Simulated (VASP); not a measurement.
# ZrGeS under strain, part 3 of 4

Aim: follow the pressure of ZrGeS through compression, expansion and shear. All runs use r2SCAN. Left out of this account: at least 1 further run (self-consistent run: a reference on another mesh). The start is a cell from a database of measured crystal structures.

VASP 6.6.1; r2SCAN; plane waves and PAW (Zr_sv, Ge_d, S).

Still holding for the runs below: Spin-orbit coupling is off here; it would split degenerate levels.

So far, pressure (GPa): step 2 (bands, cell as listed) 1.59; step 3 (cell volume +4.0 %) -3.37; step 4 (cell volume +8.0 %) -7.36.

## (5) Bands, sheared, principal strains -2.3, -0.8, +3.2 %

The first cell is sheared at its own volume, which lowers its symmetry.

The input, INCAR:

```
SYSTEM = ZrGeS
PREC = Accurate
ENCUT = 410
EDIFF = 1E-06
NELM = 100
ISMEAR = -1
SIGMA = 0.05
LREAL = .FALSE.
ALGO = Normal
METAGGA = R2SCAN
LASPH = .TRUE.
NBANDS = 49
LORBIT = 11
LWAVE = .FALSE.
LCHARG = .FALSE.
KPAR = 4
```

The input, POSCAR:

```
ZrGeS
1.0
    3.5779270000     -0.0147440000      0.0259690000
   -0.0147440000      3.6224440000      0.0849920000
    0.0574320000      0.1879620000      8.1396950000
Zr Ge S
2 2 2
Direct
    0.0000000000      0.5000000000      0.2760000000
    0.5000000000      0.0000000000      0.7240000000
    0.0000000000      0.0000000000      0.0000000000
    0.5000000000      0.5000000000      0.0000000000
    0.0000000000      0.5000000000      0.6220000000
    0.5000000000      0.0000000000      0.3780000000
```

The input, KPOINTS:

```
Automatic mesh
0
Gamma
8 8 4
0 0 0
```

The input, KPOINTS_OPT:

```
Line mode
16
Line-mode
Reciprocal
 -0.50000000   0.00000000   0.00000000 X
  0.00000000   0.00000000   0.00000000 GAMMA

  0.00000000   0.00000000   0.00000000 GAMMA
  0.00000000   0.50000000   0.00000000 Y

 -0.50000000   0.50000000   0.00000000 L
  0.00000000   0.00000000   0.00000000 GAMMA

  0.00000000   0.00000000   0.00000000 GAMMA
  0.00000000  -0.50000000  -0.50000000 Z

 -0.50000000  -0.50000000  -0.50000000 N
  0.00000000   0.00000000   0.00000000 GAMMA

  0.00000000   0.00000000   0.00000000 GAMMA
  0.00000000   0.00000000  -0.50000000 M

 -0.50000000   0.00000000  -0.50000000 R
  0.00000000   0.00000000   0.00000000 GAMMA
```

PAW data sets: Zr_sv, Ge_d and S (PBE family, release 64).

The run is started by

```sh
$ mpirun -np 4 vasp_std
```

The log of the run:

```text
[... set-up lines as in an earlier step ...]
 entering main loop
       N       E                     dE             d eps       ncg     rms          rms(c)
DAV:   1     0.586841067749E+03    0.58684E+03   -0.25884E+04 17926   0.244E+03
DAV:   2    -0.959928268825E+00   -0.58780E+03   -0.54599E+03 13746   0.717E+02
DAV:   3    -0.105689116415E+03   -0.10473E+03   -0.10120E+03 15901   0.167E+02
DAV:   4    -0.115653873191E+03   -0.99648E+01   -0.97674E+01 21121   0.488E+01
DAV:   5    -0.116014954331E+03   -0.36108E+00   -0.36013E+00 17608   0.863E+00    0.229E+01
DAV:   6    -0.968145649182E+02    0.19200E+02   -0.80809E+00 20735   0.345E+01    0.867E+00
DAV:   7    -0.969857945349E+02   -0.17123E+00   -0.17343E+00 16278   0.665E+00    0.396E+00
DAV:   8    -0.970266235647E+02   -0.40829E-01   -0.10509E-01 17600   0.273E+00    0.110E+00
DAV:   9    -0.970254463923E+02    0.11772E-02   -0.18156E-02 19751   0.101E+00    0.216E-01
DAV:  10    -0.970261013968E+02   -0.65500E-03   -0.20427E-03 17327   0.270E-01    0.150E-01
DAV:  11    -0.970263681848E+02   -0.26679E-03   -0.38751E-04 17360   0.115E-01    0.458E-02
DAV:  12    -0.970263929339E+02   -0.24749E-04   -0.50469E-05 16055   0.481E-02    0.228E-02
DAV:  13    -0.970263953181E+02   -0.23841E-05   -0.70582E-06 16408   0.195E-02    0.806E-03
DAV:  14    -0.970263966039E+02   -0.12858E-05   -0.75816E-07 10679   0.784E-03    0.178E-03
DAV:  15    -0.970263963645E+02    0.23933E-06   -0.32919E-07  8853   0.369E-03
   1 F= -.97026396E+02 E0= -.97021736E+02  d E =-.932127E-02
 Start KPOINTS_OPT (optional k-point list driver)
k-point batch [1-112\112]
       N       E                     dE             ncg
DAV:   1     0.119995155292E+05   -0.82152E+05    15133
DAV:   2    -0.549076145975E+05   -0.66907E+05    11705
DAV:   3    -0.662337430581E+05   -0.11326E+05    12530
DAV:   4    -0.673523102784E+05   -0.11186E+04    17540
DAV:   5    -0.673880526948E+05   -0.35742E+02    15008
DAV:   6    -0.673889346274E+05   -0.88193E+00    16180
DAV:   7    -0.673889532144E+05   -0.18587E-01    15672
DAV:   8    -0.673889538065E+05   -0.59214E-03    16351
DAV:   9    -0.673889538189E+05   -0.12355E-04    11048
DAV:  10    -0.673889538201E+05   -0.12402E-05     8983
DAV:  11    -0.673889538206E+05   -0.51818E-06     8048
```

Elapsed: 4.8 min, on 4 MPI ranks of Intel Xeon Platinum 8488C (Sapphire Rapids), shared host; peak memory 2.7 GiB; 19 min of CPU time.

Parts of OUTCAR (step 5):

```text
   k-points           NKPTS =    132   k-points in BZ     NKDIM =    132   number of bands    NBANDS=     49

   ENCUT  =  410.0 eV  30.13 Ry    5.49 a.u.   5.91  5.98 13.44*2*pi/ulx,y,z

   NELECT =      64.0000    total number of electrons

 E-fermi :   9.5972

 k-point     1 :       0.0000    0.0000    0.0000
  band No.  band energies     occupation
    ...
     29       6.8250      2.00000
     30       6.9549      2.00000
     31       7.1742      2.00000
     32       7.9947      2.00000
     33       9.2178      1.99899
     34      10.2960      0.00000
     35      10.6039      0.00000
     36      10.7746      0.00000
     37      10.8567      0.00000
     38      10.9230      0.00000
    ...

  Total        2.6430815      1.4011246     -0.4464450      0.7422708     -2.6720561     -0.8637958
  in kB       40.1647760     21.2917591     -6.7842637     11.2796904    -40.6050798    -13.1264080
  external PRESSURE =      18.2240905 kB  Pullay stress =       0.0000000 kB

 POSITION                                       TOTAL-FORCE (eV/Angst)
 -----------------------------------------------------------------------------------
      0.00848      1.86310      2.28905        -0.033018     -0.124638     -0.219760
      1.83054      0.12871      5.90612         0.033018      0.124638      0.219760
      0.00000      0.00000      0.00000        -0.029559      0.093597     -0.011298
      1.78159      1.80385      0.05548         0.029559     -0.093597      0.011298
      0.02835      1.92813      5.10539         0.028689      0.068183     -0.102208
      1.81067      0.06368      3.08979        -0.028689     -0.068183      0.102208
 -----------------------------------------------------------------------------------
    total drift:                                0.000000     -0.000000     -0.000000

  FREE ENERGIE OF THE ION-ELECTRON SYSTEM (eV)
  ---------------------------------------------------
  free  energy   TOTEN  =       -97.0263963645 eV

  energy  without entropy=      -97.0170750938  energy(sigma->0) =      -97.02173573

[... 1 part as in an earlier step ...]

[... 14 further parts left out ...]
```

The path and its labels are those of the sheared lattice, so a letter need not mean the same point as in the unstrained cell.

Numbers from this step:

```
irreducible k-points    : 132
symmetry operations     : 2
free energy (TOTEN)     : -97.0264 eV
energy at zero smearing : -97.0217 eV
Fermi energy            : 9.597 eV
pressure                : 1.822 GPa
```

Electronic bands along the path, in eV, zero at the Fermi level; # counts the bands kept in this run:

```tsv
point	#9	#10	#11	#12	#13	#14	#15	#16
X	-2.13	-2.11	-0.64	-0.60	0.66	0.73	1.80	1.87
0.53 of the way	-2.56	-1.68	-1.53	-1.32	0.50	0.56	0.83	1.50
Γ	-2.77	-2.64	-2.42	-1.60	-0.38	0.70	1.01	1.18
0.53 of the way	-2.21	-1.81	-1.52	-1.03	0.55	0.68	0.99	1.69
Y	-2.16	-2.09	-0.58	-0.45	0.62	0.82	1.74	2.06
jump to L	-4.29	-4.22	-2.67	-2.57	2.45	2.45	2.80	2.85
0.47 of the way	-4.02	-2.19	-1.83	-1.31	0.72	1.73	1.88	2.09
Γ	-2.77	-2.64	-2.42	-1.60	-0.38	0.70	1.01	1.18
0.47 of the way	-2.34	-2.33	-1.41	-1.20	0.36	0.61	1.02	1.75
Z	-2.30	-2.27	-0.39	-0.16	0.67	0.87	1.86	2.00
jump to N	-4.13	-3.99	-2.71	-2.58	1.53	1.53	2.53	2.62
0.47 of the way	-4.04	-2.57	-2.09	-1.15	1.00	1.56	2.01	2.05
Γ	-2.77	-2.64	-2.42	-1.60	-0.38	0.70	1.01	1.18
0.53 of the way	-2.78	-2.64	-2.56	-2.31	-0.14	0.96	1.01	1.20
M	-2.93	-2.79	-2.63	-2.60	0.05	1.02	1.19	1.30
jump to R	-2.30	-2.29	-0.43	-0.36	0.79	0.85	1.75	1.81
0.53 of the way	-2.53	-2.29	-1.43	-1.19	0.31	0.53	0.94	1.69
Γ	-2.77	-2.64	-2.42	-1.60	-0.38	0.70	1.01	1.18
```

Of the projections kept (Zr, Ge, S), the largest for each band there, as a share of the weight inside these atoms' spheres; weight between the spheres isn't counted:

```tsv
point	#9	#10	#11	#12	#13	#14	#15	#16
X	Ge 0.48	Ge 0.46	Zr 0.54	Zr 0.55	Zr 0.53	Zr 0.53	Zr 0.76	Zr 0.76
Γ	S 0.85	S 0.87	Zr 0.85	S 0.59	Ge 0.57	Zr 0.80	Zr 0.99	Zr 0.97
Y	Ge 0.51	Ge 0.44	Zr 0.55	Zr 0.57	Zr 0.56	Zr 0.57	Zr 0.77	Zr 0.80
L	S 0.81	S 0.80	Zr 0.51	Zr 0.51	Zr 0.75	Zr 0.75	Zr 0.91	Zr 0.93
Γ	S 0.85	S 0.87	Zr 0.85	S 0.59	Ge 0.57	Zr 0.80	Zr 0.99	Zr 0.97
Z	Zr 0.51	Zr 0.47	Zr 0.55	Zr 0.54	Zr 0.54	Zr 0.55	Zr 0.58	Zr 0.57
```

Force by atom:

```tsv
atom	x (eV/Å)	y (eV/Å)	z (eV/Å)	size
Zr1	-0.033	-0.125	-0.220	0.255
Zr2	0.033	0.125	0.220	0.255
Ge3	-0.030	0.094	-0.011	0.099
Ge4	0.030	-0.094	0.011	0.099
S5	0.029	0.068	-0.102	0.126
S6	-0.029	-0.068	0.102	0.126
```

 The pressure is 1.82 GPa, and the symmetry operations fall from 16 to 2.

## (6) Bands, volume times 0.96

The cell is compressed evenly, with fractional positions held.

INCAR is that of step 5.

POSCAR, as its differences from that of step 5:

```diff
@@ -2,5 +2,5 @@
 1.0
-    3.5779270000     -0.0147440000      0.0259690000
-   -0.0147440000      3.6224440000      0.0849920000
-    0.0574320000      0.1879620000      8.1396950000
+    3.5769939926      0.0000000000      0.0000000000
+    0.0000000000      3.5769939926      0.0000000000
+    0.0000000000      0.0000000000      7.9106218496
 Zr Ge S
```

KPOINTS is that of step 5.

The input, KPOINTS_OPT:

```
Line mode
16
Line-mode
Reciprocal
  0.00000000   0.00000000   0.00000000 GAMMA
  0.00000000   0.50000000   0.00000000 X

  0.00000000   0.50000000   0.00000000 X
  0.50000000   0.50000000   0.00000000 M

  0.50000000   0.50000000   0.00000000 M
  0.00000000   0.00000000   0.00000000 GAMMA

  0.00000000   0.00000000   0.00000000 GAMMA
  0.00000000   0.00000000   0.50000000 Z

  0.00000000   0.00000000   0.50000000 Z
  0.00000000   0.50000000   0.50000000 R

  0.00000000   0.50000000   0.50000000 R
  0.50000000   0.50000000   0.50000000 A

  0.50000000   0.50000000   0.50000000 A
  0.00000000   0.00000000   0.50000000 Z

  0.00000000   0.50000000   0.00000000 X
  0.00000000   0.50000000   0.50000000 R

  0.50000000   0.50000000   0.00000000 M
  0.50000000   0.50000000   0.50000000 A
```

The run is started by

```sh
$ mpirun -np 4 vasp_std
```

The log of the run:

```text
[... set-up lines as in an earlier step ...]
 entering main loop
       N       E                     dE             d eps       ncg     rms          rms(c)
DAV:   1     0.586816510155E+03    0.58682E+03   -0.25913E+04  6073   0.248E+03
DAV:   2    -0.839435576550E+00   -0.58766E+03   -0.54666E+03  4634   0.705E+02
DAV:   3    -0.105583789804E+03   -0.10474E+03   -0.10104E+03  5449   0.167E+02
DAV:   4    -0.115474066758E+03   -0.98903E+01   -0.96900E+01  7108   0.490E+01
DAV:   5    -0.115806496710E+03   -0.33243E+00   -0.33165E+00  5996   0.847E+00    0.250E+01
DAV:   6    -0.968016125048E+02    0.19005E+02   -0.79405E+00  7017   0.357E+01    0.945E+00
DAV:   7    -0.969612121363E+02   -0.15960E+00   -0.18216E+00  5595   0.683E+00    0.403E+00
DAV:   8    -0.969959085192E+02   -0.34696E-01   -0.11124E-01  5869   0.288E+00    0.125E+00
DAV:   9    -0.969962618655E+02   -0.35335E-03   -0.16713E-02  6545   0.962E-01    0.200E-01
DAV:  10    -0.969968203881E+02   -0.55852E-03   -0.18649E-03  6152   0.261E-01    0.139E-01
DAV:  11    -0.969970555183E+02   -0.23513E-03   -0.33997E-04  5856   0.110E-01    0.434E-02
DAV:  12    -0.969970730057E+02   -0.17487E-04   -0.34908E-05  5553   0.423E-02    0.196E-02
DAV:  13    -0.969970736656E+02   -0.65982E-06   -0.58975E-06  5947   0.196E-02
   1 F= -.96997074E+02 E0= -.96992756E+02  d E =-.863462E-02
 Start KPOINTS_OPT (optional k-point list driver)
k-point batch [1-45\144]
       N       E                     dE             ncg
DAV:   1     0.520646012444E+04   -0.57931E+05     6057
DAV:   2    -0.219687472969E+05   -0.27175E+05     4794
DAV:   3    -0.265005768808E+05   -0.45318E+04     5078
DAV:   4    -0.269115413576E+05   -0.41096E+03     6915
DAV:   5    -0.269258650301E+05   -0.14324E+02     6019
DAV:   6    -0.269261561332E+05   -0.29110E+00     6354
DAV:   7    -0.269261638842E+05   -0.77509E-02     6292
DAV:   8    -0.269261640720E+05   -0.18781E-03     6435
DAV:   9    -0.269261640758E+05   -0.37870E-05     4252
DAV:  10    -0.269261640763E+05   -0.51758E-06     3540
[...]
k-point batch [136-144\144]
       N       E                     dE             ncg
DAV:   1     0.572840971623E+05   -0.19187E+05     1229
DAV:   2     0.518759160163E+05   -0.54082E+04      962
DAV:   3     0.509942126183E+05   -0.88170E+03     1063
DAV:   4     0.509277401953E+05   -0.66472E+02     1346
DAV:   5     0.509248545693E+05   -0.28856E+01     1276
DAV:   6     0.509248017492E+05   -0.52820E-01     1239
DAV:   7     0.509248004373E+05   -0.13119E-02     1284
DAV:   8     0.509248004093E+05   -0.27977E-04     1238
DAV:   9     0.509248004079E+05   -0.13655E-05      812
DAV:  10     0.509248004078E+05   -0.10428E-06      764
```

It took 3.1 min on 4 MPI ranks; peak memory 1.3 GiB; 12 min of CPU time.

From OUTCAR (step 6):

```text
   ENCUT  =  410.0 eV  30.13 Ry    5.49 a.u.   5.91  5.91 13.06*2*pi/ulx,y,z

   NELECT =      64.0000    total number of electrons

 E-fermi :  10.0920

 k-point     1 :       0.0000    0.0000    0.0000
  band No.  band energies     occupation
    ...
     29       7.4495      2.00000
     30       7.4495      2.00000
     31       7.5245      2.00000
     32       8.7108      2.00000
     33       9.9108      1.94806
     34      10.7801      0.00000
     35      11.0964      0.00000
     36      11.3214      0.00000
     37      11.3214      0.00000
     38      11.3523      0.00000
    ...

  Total        4.7441179      4.7441179      4.9594037      0.0000000      0.0000000      0.0000000
  in kB       75.0963816     75.0963816     78.5042197      0.0000000      0.0000000      0.0000000
  external PRESSURE =      76.2323276 kB  Pullay stress =       0.0000000 kB

 POSITION                                       TOTAL-FORCE (eV/Angst)
 -----------------------------------------------------------------------------------
      0.00000      1.78850      2.18333         0.000000      0.000000     -0.024284
      1.78850      0.00000      5.72729        -0.000000     -0.000000      0.024284
      0.00000      0.00000      0.00000         0.000000     -0.000000      0.000000
      1.78850      1.78850      0.00000         0.000000      0.000000      0.000000
      0.00000      1.78850      4.92041         0.000000      0.000000     -0.085091
      1.78850      0.00000      2.99022        -0.000000      0.000000      0.085091
 -----------------------------------------------------------------------------------
    total drift:                                0.000000     -0.000000     -0.000000

  FREE ENERGIE OF THE ION-ELECTRON SYSTEM (eV)
  ---------------------------------------------------
  free  energy   TOTEN  =       -96.9970736656 eV

  energy  without entropy=      -96.9884390428  energy(sigma->0) =      -96.99275635

[... 5 parts as in an earlier step ...]

[... 11 further parts left out ...]
```

Numbers from this step:

* SCF cycles: 13
* irreducible k-points: 45
* symmetry operations: 16
* free energy (TOTEN): -96.9971 eV
* energy at zero smearing: -96.9928 eV
* Fermi energy: 10.09 eV
* pressure: 7.623 GPa

The electronic bands at the labelled points (eV, zero at the Fermi level; # counts the bands kept in this run):

```tsv
point	#9	#10	#11	#12	#13	#14	#15	#16
Γ	-2.64	-2.64	-2.57	-1.38	-0.18	0.69	1.00	1.23
0.47 of the way	-2.65	-1.61	-1.61	-1.33	0.56	0.70	0.87	1.62
X	-2.07	-2.07	-0.70	-0.70	0.72	0.72	2.08	2.08
0.47 of the way	-3.69	-3.69	-2.35	-2.35	1.66	1.66	2.52	2.52
M	-4.24	-4.24	-2.72	-2.72	2.78	2.78	3.06	3.06
0.47 of the way	-4.07	-2.07	-1.96	-1.35	0.81	2.01	2.06	2.27
Γ	-2.64	-2.64	-2.57	-1.38	-0.18	0.69	1.00	1.23
0.47 of the way	-2.71	-2.63	-2.63	-2.04	0.05	0.94	1.01	1.25
Z	-3.22	-2.89	-2.63	-2.63	0.36	1.03	1.23	1.41
0.47 of the way	-3.19	-2.52	-1.73	-1.04	0.25	0.38	1.28	1.86
R	-2.31	-2.31	-0.41	-0.41	0.88	0.88	1.88	1.88
0.53 of the way	-3.67	-3.67	-2.68	-2.68	1.24	1.24	2.60	2.60
A	-4.15	-4.15	-2.78	-2.78	1.75	1.75	2.85	2.85
0.47 of the way	-3.82	-3.00	-2.30	-1.42	1.31	1.71	1.82	2.01
Z	-3.22	-2.89	-2.63	-2.63	0.36	1.03	1.23	1.41
jump to X	-2.07	-2.07	-0.70	-0.70	0.72	0.72	2.08	2.08
0.47 of the way	-2.19	-2.19	-0.58	-0.58	0.77	0.77	2.39	2.39
R	-2.31	-2.31	-0.41	-0.41	0.88	0.88	1.88	1.88
jump to M	-4.24	-4.24	-2.72	-2.72	2.78	2.78	3.06	3.06
0.53 of the way	-4.23	-4.23	-2.75	-2.75	2.29	2.29	2.82	2.82
A	-4.15	-4.15	-2.78	-2.78	1.75	1.75	2.85	2.85
```

Of the projections kept (Zr, Ge, S), the largest for each band there, as a share of the weight inside these atoms' spheres; weight between the spheres isn't counted:

```tsv
point	#9	#10	#11	#12	#13	#14	#15	#16
Γ	S 0.88	S 0.88	Zr 0.85	S 0.58	Ge 0.62	Zr 0.78	Zr 0.99	Zr 0.88
X	Ge 0.48	Ge 0.48	Zr 0.53	Zr 0.53	Zr 0.53	Zr 0.53	Zr 0.74	Zr 0.74
M	S 0.81	S 0.81	Zr 0.52	Zr 0.52	Zr 0.73	Zr 0.73	Zr 0.91	Zr 0.91
Γ	S 0.88	S 0.88	Zr 0.85	S 0.58	Ge 0.62	Zr 0.78	Zr 0.99	Zr 0.88
Z	Ge 0.78	Zr 0.86	S 0.90	S 0.90	Ge 0.53	Zr 1.00	Zr 0.99	Zr 0.92
R	Zr 0.50	Zr 0.50	Zr 0.52	Zr 0.52	Zr 0.50	Zr 0.50	Zr 0.59	Zr 0.59
```

Force by atom:

```tsv
atom	x (eV/Å)	y (eV/Å)	z (eV/Å)	size
Zr1	0.0000	0.0000	-0.0243	0.0243
Zr2	0.0000	0.0000	0.0243	0.0243
Ge3	0.0000	0.0000	0.0000	0.0000
Ge4	0.0000	0.0000	0.0000	0.0000
S5	0.0000	0.0000	-0.0851	0.0851
S6	0.0000	0.0000	0.0851	0.0851
```

 The pressure is 7.62 GPa.

Between step 2 and this run (cell volume -4.0 %) the value for the pressure moves from 1.59 GPa to 7.62 GPa (+381 %).

[end of part 3 of 4]

[Lines on the potential files, build, host, timing and source positions are cut from VASP's logs without a mark.]

[Logs are printed without paths, hosts, clocks, repeated set-up lines and the standing remarks that a program may print on its own settings, such as how far it seeks lower states.]

[Hosts, paths, dates, database ids (printed as entryN), source tags and the programs' standing remarks are cut or masked in the printed files.]

[A measured line is paired with the nearest computed mode of its activity, which favours agreement.]

[In band tables of VASP the shares of atoms and orbitals are scaled to a sum of 1 inside the atoms' spheres.]
